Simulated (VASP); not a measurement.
# LaNi2P2: cell size against the level of theory, part 3 of 3

Which functional gives the lattice of LaNi2P2 as experiment finds it, and is a dearer one worth its cost? The start is a cell from a database of measured crystal structures.

VASP 6.6.1, plane waves and PAW; the level of theory is named at each step.

Still holding for the runs below: The k-mesh is coarse for a metal.

So far. Step 3 (Relaxation with LDA): It ends at 14.65 Å³/atom, -5.3 % from the start, with 0.01 GPa left. The conventional cell has a = 3.944 and c = 9.419 Å. Step 4 (Relaxation with PBE): It ends at 15.51 Å³/atom, +0.3 % from the start, with -0.02 GPa left. The conventional cell has a = 4.015 and c = 9.622 Å.

### 5. Relaxation with r2SCAN

This step: r2SCAN, spin-polarised from a ferromagnetic start; plane waves and PAW (La, Ni, P) (VASP 6.6.1).

r2SCAN adds the kinetic-energy density, costs more than a GGA and is run with LASPH.

INCAR reads:

```
SYSTEM = LaNi2P2
PREC = Accurate
ENCUT = 520
EDIFF = 1E-06
NELM = 150
ISMEAR = -1
SIGMA = 0.05
LREAL = .FALSE.
ALGO = Normal
METAGGA = R2SCAN
LASPH = .TRUE.
NBANDS = 31
ISPIN = 2
MAGMOM = 0 1 1 0 0
LMAXMIX = 6
AMIX = 0.2
BMIX = 1E-04
AMIX_MAG = 0.8
BMIX_MAG = 1E-04
LORBIT = 11
LWAVE = .FALSE.
LCHARG = .FALSE.
KPAR = 2
IBRION = 2
NSW = 60
ISIF = 3
EDIFFG = -0.01
```

POSCAR reads:

```
LaNi2P2
1.0
   -4.0070000000      0.0000000000      0.0000000000
    0.0000000000      4.0070000000      0.0000000000
    2.0035000000     -2.0035000000     -4.8160000000
La Ni P
1 2 2
Direct
    0.0000000000      0.0000000000      0.0000000000
    0.7500000000      0.2500000000      0.5000000000
    0.2500000000      0.7500000000      0.5000000000
    0.6240000000      0.6240000000      0.2480000000
    0.3760000000      0.3760000000      0.7520000000
```

KPOINTS reads:

```
Automatic mesh
0
Gamma
6 6 6
0 0 0
```

PAW data sets: La, Ni and P (PBE family, release 64).

Run with:

```console
$ mpirun -np 2 vasp_std
```

Output:

```text
[banner, memory and clock lines left out]
running    2 mpi-ranks, on    1 nodes
[...]
[... a notice as in an earlier step ...]

 LDA part: xc-table for (None), standard interpolation
 POSCAR, INCAR and KPOINTS ok, starting setup
[...]
entering main loop
       N       E                     dE             d eps       ncg     rms          rms(c)
DAV:   1     0.254619457488E+03    0.25462E+03   -0.16603E+04  4048   0.193E+03
DAV:   2    -0.421284786874E+02   -0.29675E+03   -0.26925E+03  3896   0.318E+02
DAV:   3    -0.844659097937E+02   -0.42337E+02   -0.39288E+02  4450   0.138E+02
DAV:   4    -0.883737432949E+02   -0.39078E+01   -0.38176E+01  6856   0.393E+01
[...]
DAV:  21    -0.768385312747E+02    0.21627E-05   -0.21169E-05  5863   0.287E-02    0.777E-03
DAV:  22    -0.768385297408E+02    0.15339E-05   -0.44834E-06  4804   0.139E-02    0.669E-03
DAV:  23    -0.768385295920E+02    0.14884E-06   -0.28990E-07  2553   0.474E-03
   1 F= -.76838530E+02 E0= -.76830372E+02  d E =-.768385E+02  mag=    -0.0002
[...]
7 F= -.76926908E+02 E0= -.76919687E+02  d E =-.453874E-02  mag=    -0.0000
   8 F= -.76927464E+02 E0= -.76920072E+02  d E =-.509459E-02  mag=     0.0000
   9 F= -.76928224E+02 E0= -.76920849E+02  d E =-.760203E-03  mag=    -0.0000
  10 F= -.76928412E+02 E0= -.76921041E+02  d E =-.948406E-03  mag=    -0.0000
  11 F= -.76928409E+02 E0= -.76921038E+02  d E =-.945094E-03  mag=     0.0000
  12 F= -.76929236E+02 E0= -.76922025E+02  d E =-.826851E-03  mag=    -0.0000
  13 F= -.76929414E+02 E0= -.76922249E+02  d E =-.100503E-02  mag=     0.0000
  14 F= -.76929411E+02 E0= -.76922273E+02  d E =-.100259E-02  mag=     0.0000
  15 F= -.76929474E+02 E0= -.76922332E+02  d E =-.106537E-02  mag=     0.0000
  16 F= -.76929475E+02 E0= -.76922337E+02  d E =-.106626E-02  mag=    -0.0000
  17 F= -.76929443E+02 E0= -.76922403E+02  d E =0.319721E-04  mag=    -0.0004
  18 F= -.76929643E+02 E0= -.76922562E+02  d E =-.168298E-03  mag=    -0.0002
  19 F= -.76929610E+02 E0= -.76922518E+02  d E =-.134899E-03  mag=    -0.0000
  20 F= -.76929737E+02 E0= -.76922604E+02  d E =-.127091E-03  mag=    -0.0000
 trial-energy change:   -0.000127  1 .order   -0.000123   -0.000181   -0.000065
 step:   1.7272(harm=  1.8907)  dis= 0.00075  next Energy=   -76.929751 (dE=-0.141E-03)
 reached required accuracy - stopping structural energy minimisation
```

The job ended after 51 min (2 MPI ranks of Intel Xeon 6975P-C (Granite Rapids), shared host; peak memory 0.64 GiB; 1.5 h of CPU time).

From OUTCAR (step 5):

```text
  Total       -0.0074680     -0.0074680      0.0360400      0.0000000     -0.0000000      0.0000000
  in kB       -0.1539377     -0.1539377      0.7428885      0.0000000     -0.0000000      0.0000000
  external PRESSURE =       0.1450044 kB  Pullay stress =       0.0000000 kB

 POSITION                                       TOTAL-FORCE (eV/Angst)
 -----------------------------------------------------------------------------------
     -1.98834      1.98834     -4.91509         0.000000     -0.000000      0.000000
     -1.98834      0.00000     -2.45754        -0.000000      0.000000     -0.000000
      0.00000      1.98834     -2.45754        -0.000000      0.000000      0.000000
     -1.98834      1.98834     -1.35379         0.000000     -0.000000      0.003568
      0.00000     -0.00000     -3.56130        -0.000000      0.000000     -0.003568
 -----------------------------------------------------------------------------------
    total drift:                               -0.000000      0.000000     -0.000000

  FREE ENERGIE OF THE ION-ELECTRON SYSTEM (eV)
  ---------------------------------------------------
  free  energy   TOTEN  =       -76.9297369724 eV

  energy  without entropy=      -76.9154710050  energy(sigma->0) =      -76.92260399

 magnetization (x)
# of ion       s       p       d       f       tot
--------------------------------------------------
    1       -0.000   0.000  -0.000  -0.000  -0.000
    2        0.000   0.000   0.000   0.000   0.000
    3        0.000   0.000   0.000   0.000   0.000
    4        0.000   0.000   0.000   0.000   0.000
    5        0.000   0.000   0.000   0.000   0.000
--------------------------------------------------
tot         -0.000   0.000   0.000  -0.000  -0.000

[... 2 parts as in an earlier step ...]

[... 2 further parts left out ...]
[key lines of the parts left out:]
E-fermi :  10.2625
```

Step by step:

```
step  energy less that of the first step (eV)  largest force (eV/Å)  pressure (GPa)  volume (Å³)
   1                                   0.0000                0.8848           -2.50        77.33
   2                                  -0.0511                0.3217            3.11        74.65
   3                                  -0.0528                0.4106            2.26        75.03
   4                                  -0.0818                0.1203            0.54        76.22
   5                                  -0.0838                0.0382           -0.01        76.64
   6                                  -0.0865                0.0309            0.07        76.71
   7                                  -0.0884                0.0262            0.17        76.81
   8                                  -0.0889                0.0508            0.52        76.99
   9                                  -0.0897                0.0858           -0.57        77.75
  10                                  -0.0899                0.0752           -0.18        77.51
  11                                  -0.0899                0.0780           -0.22        77.55
  12                                  -0.0907                0.0344           -0.31        77.69
  13                                  -0.0909                0.0158           -0.19        77.75
  14                                  -0.0909                0.0258           -0.24        77.86
  15                                  -0.0909                0.0007           -0.16        77.80
  16                                  -0.0909                0.0060           -0.21        77.81
  17                                  -0.0909                0.0377            0.42        77.53
  18                                  -0.0911                0.0215            0.12        77.67
  19                                  -0.0911                0.0198            0.08        77.70
  20                                  -0.0912                0.0036            0.01        77.73
```

```
conventional cell, symmetrised  before  after  change
                         a (Å)   4.007  3.977  -0.8 %
                         b (Å)   4.007  3.977  -0.8 %
                         c (Å)   9.632  9.830  +2.1 %
              volume (Å³/atom)   15.47  15.55  +0.5 %
```

The atoms that moved most (Å, as changes of fractional coordinates times the final cell):

```
atom     dx     dy      dz  length
  P4  0.000  0.000  -0.135   0.135
  P5  0.000  0.000   0.135   0.135
```

Final coordinates:

```xyz
5
Lattice="-3.9767 0.0000 0.0000 0.0000 3.9767 0.0000 1.9883 -1.9883 -4.9151" Properties=species:S:1:pos:R:3 pbc="T T T"
La    0.0000    0.0000    0.0000
Ni   -1.9883    0.0000   -2.4575
Ni    0.0000    1.9883   -2.4575
P    -1.9883    1.9883   -1.3538
P     0.0000    0.0000   -3.5613
```

It ends at 15.55 Å³/atom, +0.5 % from the start, with 0.01 GPa left. The conventional cell has a = 3.977 and c = 9.830 Å.

### 6. Relaxation with PBEsol + D3(BJ)

This step: PBEsol with D3(BJ), spin-polarised from a ferromagnetic start; plane waves and PAW (La, Ni, P) (VASP 6.6.1).

A dispersion term adds the long-range attraction that semilocal functionals lack. D3 with Becke-Johnson damping keeps a finite attraction at short range.

INCAR, as its differences from that of step 5:

```diff
@@ -9,4 +9,4 @@
 ALGO = Normal
-METAGGA = R2SCAN
-LASPH = .TRUE.
+GGA = PS
+IVDW = 12
 NBANDS = 31
@@ -14,2 +14,3 @@
 MAGMOM = 0 1 1 0 0
+LASPH = .TRUE.
 LMAXMIX = 6
```

POSCAR is that of step 5.

KPOINTS is that of step 5.

Run with:

```console
$ mpirun -np 2 vasp_std
```

Output:

```text
[banner, memory and clock lines left out]
running    2 mpi-ranks, on    1 nodes
[...]
[... a notice as in an earlier step ...]

 LDA part: xc-table for (Slater+PW92), standard interpolation
 POSCAR, INCAR and KPOINTS ok, starting setup
[...]
entering main loop
       N       E                     dE             d eps       ncg     rms          rms(c)
[... 20 cycles as in an earlier step ...]
   1 F= -.36802527E+02 E0= -.36794066E+02  d E =-.368025E+02  mag=     0.0002
[... from here on, the cycles between the ionic steps are left out ...]
   2 F= -.36752974E+02 E0= -.36747459E+02  d E =0.495531E-01  mag=    -0.0000
   3 F= -.37037330E+02 E0= -.37030504E+02  d E =-.234804E+00  mag=     0.0000
   4 F= -.37037414E+02 E0= -.37030614E+02  d E =-.234887E+00  mag=     0.0000
   5 F= -.37047087E+02 E0= -.37041025E+02  d E =-.967322E-02  mag=    -0.0000
   6 F= -.37049277E+02 E0= -.37043680E+02  d E =-.118633E-01  mag=    -0.0000
   7 F= -.37049278E+02 E0= -.37043698E+02  d E =-.118635E-01  mag=    -0.0000
   8 F= -.37049254E+02 E0= -.37043647E+02  d E =0.234508E-04  mag=     0.0000
   9 F= -.37049328E+02 E0= -.37043735E+02  d E =-.504006E-04  mag=    -0.0000
[...]
reached required accuracy - stopping structural energy minimisation
```

It took 7.4 min on 2 MPI ranks; peak memory 0.69 GiB; 13 min of CPU time.

Parts of OUTCAR (step 6):

```text
 Edisp (eV)   -2.52143

 Edisp (eV)   -2.52471

  Total       0.00564     0.00564    -0.01612     0.00000     0.00000     0.00000
  in kB       0.12592     0.12592    -0.35956     0.00000     0.00000     0.00000
  external pressure =       -0.04 kB  Pullay stress =        0.00 kB

 POSITION                                       TOTAL-FORCE (eV/Angst)
 -----------------------------------------------------------------------------------
     -0.00000      0.00000     -0.00000        -0.000000     -0.000000      0.000000
     -1.96241      0.00000     -2.33077        -0.000000      0.000000      0.000000
      0.00000      1.96241     -2.33077         0.000000     -0.000000      0.000000
     -1.96241      1.96241     -1.20127        -0.000000      0.000000      0.006996
      0.00000     -0.00000     -3.46028         0.000000     -0.000000     -0.006996
 -----------------------------------------------------------------------------------
    total drift:                                0.000000      0.000000     -0.000000

  FREE ENERGIE OF THE ION-ELECTRON SYSTEM (eV)
  ---------------------------------------------------
  free  energy   TOTEN  =       -37.0493279369 eV

  energy  without entropy=      -37.0381415863  energy(sigma->0) =      -37.04373476

 magnetization (x)
# of ion       s       p       d       f       tot
--------------------------------------------------
    1        0.000  -0.000   0.000  -0.000   0.000
    2       -0.000  -0.000   0.000   0.000  -0.000
    3       -0.000  -0.000   0.000   0.000  -0.000
    4        0.000  -0.000   0.000   0.000  -0.000
    5        0.000  -0.000   0.000   0.000  -0.000
--------------------------------------------------
tot          0.000  -0.000   0.000  -0.000   0.000

[... 2 parts as in an earlier step ...]

[... 2 further parts left out ...]
[key lines of the parts left out:]
E-fermi :  11.1611
```

It ends at 14.36 Å³/atom, -7.1 % from the start, with 0.00 GPa left. The conventional cell has a = 3.925 and c = 9.323 Å. Against plain PBEsol, the dispersion term moves a by -1.1 % and c by -1.5 %.

### 7. The cells as a table

This step: relaxed cells at several levels; plane waves and PAW (VASP 6.6.1).

This step runs nothing: it gathers the runs above.

Lengths are those of the conventional cell; cost is the wall time of each run, as given at its step, times its ranks, without the set-up around it. Results by level, by row:

```
          level  volume (Å³/atom)  change from the start (%)  a (Å)  c (Å)  largest site moment (μB)  cost (core minutes)
         PBEsol             14.91                       -3.6  3.968  9.469                         0                 15.2
            LDA             14.65                       -5.3  3.944  9.419                         0                 19.7
            PBE             15.51                        0.3  4.015  9.622                         0                   15
         r2SCAN             15.55                        0.5  3.977   9.83                         0                  101
PBEsol + D3(BJ)             14.36                       -7.1  3.925  9.323                         0                 14.9
```

### 8. What came out

| Item | Value |
| --- | --- |
| volume, PBEsol | 14.91 Å³/atom |
| volume, LDA | 14.65 Å³/atom |
| volume, PBE | 15.51 Å³/atom |
| volume, r2SCAN | 15.55 Å³/atom |
| volume, PBEsol + D3(BJ) | 14.36 Å³/atom |

For LaNi2P2 the levels give volumes between 14.36 Å³/atom (PBEsol + D3(BJ)) and 15.55 Å³/atom (r2SCAN), a spread of 8.2 %, while the cost of the finished runs spans a factor of 6.8. Against the volume of the start, a cell from experiment, PBE comes nearest (+0.3 %) and PBEsol + D3(BJ) lies farthest (-7.1 %); thermal expansion is in that cell alone. Within 2 % of it: PBE and r2SCAN. The costs hold the number of ionic steps as well as the price of the functional. Against the listed lengths the levels give a from -2.1 % to +0.2 % and c from -3.2 % to +2.1 %. All runs lost the moments they were started with, so they describe a non-magnetic state; an order that doesn't fit this cell would change the volume. Adding D3(BJ) to PBEsol changes the volume by -3.7 % (a by -1.1 % and c by -1.5 %). Within 0.02 Å all end in space group I4/mmm; the runs can't lower the symmetry of the start. The k-sampling is coarse for a metal, so the Fermi level, moments, pressures and the shape of the cell carry errors. Only the typed magnetic starts were tried, so the magnetic ground state may differ and with it the other results. Each is a single relaxation on the plane waves of the start cell, so larger changes of volume carry a basis-set error that was not tested here. Zero-point and thermal expansion are not included.

[Lines on the potential files, build, host, timing and source positions are cut from VASP's logs without a mark.]

[Logs are printed without paths, hosts, clocks, repeated set-up lines and the standing remarks that a program may print on its own settings, such as how far it seeks lower states.]

[Hosts, paths, dates, database ids (printed as entryN), source tags and the programs' standing remarks are cut or masked in the printed files.]

[A measured line is paired with the nearest computed mode of its activity, which favours agreement.]

[In band tables of VASP the shares of atoms and orbitals are scaled to a sum of 1 inside the atoms' spheres.]
